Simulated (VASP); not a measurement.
# Rb2InBiF6 (Fm-3m) in VASP: a series of runs, part 2 of 2

VASP 6.6.1.

### Step 4. Single point, PBEsol

The input, INCAR:

```
SYSTEM = Rb2InBiF6
PREC = Accurate
ENCUT = 520
EDIFF = 1E-7
ISMEAR = 0
SIGMA = 0.05
LREAL = .False.
LASPH = .True.
NELM = 100
ALGO = Normal
ISIF = 2
LWAVE = .False.
LCHARG = .False.
GGA = PS
NBANDS = 55
```

The input, KPOINTS:

```
regular mesh
0
Gamma
  6 6 6
  0 0 0
```

The input, POSCAR:

```
Rb2InBiF6
1.0
    0.0000000000      4.7845498536      4.7845498536
    4.7845498536      0.0000000000      4.7845498536
    4.7845498536      4.7845498536      0.0000000000
Rb In Bi F
2 1 1 6
Direct
    0.7500000000      0.7500000000      0.7500000000
    0.2500000000      0.2500000000      0.2500000000
    0.5000000000      0.5000000000      0.5000000000
    0.0000000000      0.0000000000      0.0000000000
    0.7642827441      0.2357172559      0.2357172559
    0.2357172559      0.2357172559      0.7642827441
    0.2357172559      0.7642827441      0.7642827441
    0.2357172559      0.7642827441      0.2357172559
    0.7642827441      0.2357172559      0.7642827441
    0.7642827441      0.7642827441      0.2357172559
```

Potentials or basis: VASP PAW PBE potentials, release 64 (Rb_sv, In_d, Bi_d, F).

Command:

```console
$ cat potpaw_PBE.64/Rb_sv/POTCAR potpaw_PBE.64/In_d/POTCAR potpaw_PBE.64/Bi_d/POTCAR potpaw_PBE.64/F/POTCAR > POTCAR
$ mpirun -np 1 vasp_std > vasp.out
```

OUTCAR:

```text
SYSTEM = Rb2InBiF6
   PREC = Accurate
   ENCUT = 520
   EDIFF = 1E-7
   ISMEAR = 0
   LREAL = .False.
   LASPH = .True.
   NELM = 100
   ISIF = 2
   GGA = PS

 ion  position               nearest neighbor table
   1  0.750  0.750  0.750-   7 3.39   9 3.39  10 3.39   5 3.39   8 3.39  10 3.39   5 3.39   6 3.39
                             9 3.39   6 3.39   7 3.39   8 3.39   4 4.14   3 4.14   3 4.14   4 4.14
   2  0.250  0.250  0.250-   5 3.39   9 3.39  10 3.39   7 3.39   8 3.39  10 3.39   6 3.39   7 3.39
                             9 3.39   5 3.39   6 3.39   8 3.39   3 4.14   4 4.14   4 4.14   4 4.14
   3  0.500  0.500  0.500-   5 2.53   6 2.53   7 2.53   8 2.53   9 2.53  10 2.53   2 4.14   2 4.14
[... 1144 lines left out ...]

 VOLUME and BASIS-vectors are now :
 -----------------------------------------------------------------------------
  energy-cutoff  :      520.00
  volume of cell :      219.06
      direct lattice vectors                 reciprocal lattice vectors
     0.000000000  4.784549854  4.784549854    -0.104503039  0.104503039  0.104503039
     4.784549854  0.000000000  4.784549854     0.104503039 -0.104503039  0.104503039
     4.784549854  4.784549854  0.000000000     0.104503039  0.104503039 -0.104503039

 POSITION                                       TOTAL-FORCE (eV/Angst)
 -----------------------------------------------------------------------------------
      7.17682      7.17682      7.17682         0.000000     -0.000000      0.000000
      2.39227      2.39227      2.39227        -0.000000     -0.000000      0.000000
      4.78455      4.78455      4.78455         0.000000     -0.000000      0.000000
      0.00000      0.00000      0.00000         0.000000     -0.000000      0.000000
      2.25560      4.78455      4.78455         0.031520     -0.000000      0.000000
      4.78455      4.78455      2.25560         0.000000     -0.000000      0.031520
      7.31350      4.78455      4.78455        -0.031520     -0.000000      0.000000
      4.78455      2.25560      4.78455         0.000000      0.031520      0.000000
      4.78455      7.31350      4.78455         0.000000     -0.031520      0.000000
      4.78455      4.78455      7.31350         0.000000     -0.000000     -0.031520
 -----------------------------------------------------------------------------------
    total drift:                               -0.000000     -0.000000     -0.000000

  FREE ENERGIE OF THE ION-ELECTRON SYSTEM (eV)
  ---------------------------------------------------
  free  energy   TOTEN  =       -44.5257914794 eV

  energy  without entropy=      -44.5257914794  energy(sigma->0) =      -44.52579148
```

stdout:

```text
POSCAR found type information on POSCAR RbInBiF
 POSCAR found :  4 types and      10 ions
 scaLAPACK will be used
 -----------------------------------------------------------------------------
|                                                                             |
|                                                                             |
|     You enforced a specific xc type in the INCAR file but a different       |
|     I HOPE YOU KNOW WHAT YOU ARE DOING!                                     |
|                                                                             |
 -----------------------------------------------------------------------------

 LDA part: xc-table for (Slater+PW92), standard interpolation
 POSCAR, INCAR and KPOINTS ok, starting setup
 FFT: planning ... GRIDC
 FFT: planning ... GRID_SOFT
 FFT: planning ... GRID
 WAVECAR not read
 entering main loop
```

Wall time 2.5 min (1 thread of Intel Xeon 6975P-C (Granite Rapids), shared host); peak memory 0.45 GiB.

Results:

| Quantity | Value |
| --- | --- |
| Free energy | -44.5258 eV |
| Pressure | -0.1 GPa |
| Largest force | 0.032 eV/Å |
| Band gap on the k mesh | 1.96 eV |

Forces in eV/Å, atoms in the order of the input:
```
Rb   0.000  0.000  0.000
Rb   0.000  0.000  0.000
In   0.000  0.000  0.000
Bi   0.000  0.000  0.000
F    0.032  0.000  0.000
F    0.000  0.000  0.032
F   -0.032  0.000  0.000
F    0.000  0.032  0.000
F    0.000 -0.032  0.000
F    0.000  0.000 -0.032
```

Levels at points of the mesh, in eV from the valence-band top:
```tsv
k point	band 42	band 43	band 44	band 45	band 46	band 47
(0.00, 0.00, 0.00)	-4.42	-4.42	0.00	1.96	1.96	1.96
(0.50, 0.00, 0.00)	-4.51	-3.07	-1.53	3.09	3.09	3.23
(0.50, 0.50, 0.00)	-4.43	-2.82	-0.66	2.05	2.54	2.54
```

Caveat: the PAW data sets were made with another functional, which shifts forces and pressure a little; spin-orbit coupling is left out, which moves the levels of the heavy elements. A k mesh can miss the band edges.

### Step 5. The runs side by side

```tsv
task	cell	cutoff (eV)	smearing	gap on the mesh (eV)	pressure (GPa)	largest force (eV/Å)
single point	a = 6.766 Å, angles 60.0°, 10 atoms, atomic positions A	520	gaussian 0.02 eV	1.96	-0.1	0.03
relaxation of cell and atoms	relaxed from a = 6.896 Å, angles 60.0°, 10 atoms, atomic positions B	600	gaussian 0.02 eV	1.91	0.0	-
single point	a = 6.766 Å, angles 60.0°, 10 atoms, atomic positions A	520	gaussian 0.05 eV	1.96	-0.1	0.03
```

Alike in all rows: level PBEsol; potentials or basis VASP PAW PBE potentials, release 64 (Rb_sv, In_d, Bi_d, F); no spin polarisation; k mesh 6 × 6 × 6.

Caveats: the PAW data sets were made with another functional, which shifts forces and pressure a little; spin-orbit coupling is left out, which moves the levels of the heavy elements.

Absolute energies hang on the potentials; compare differences alone.
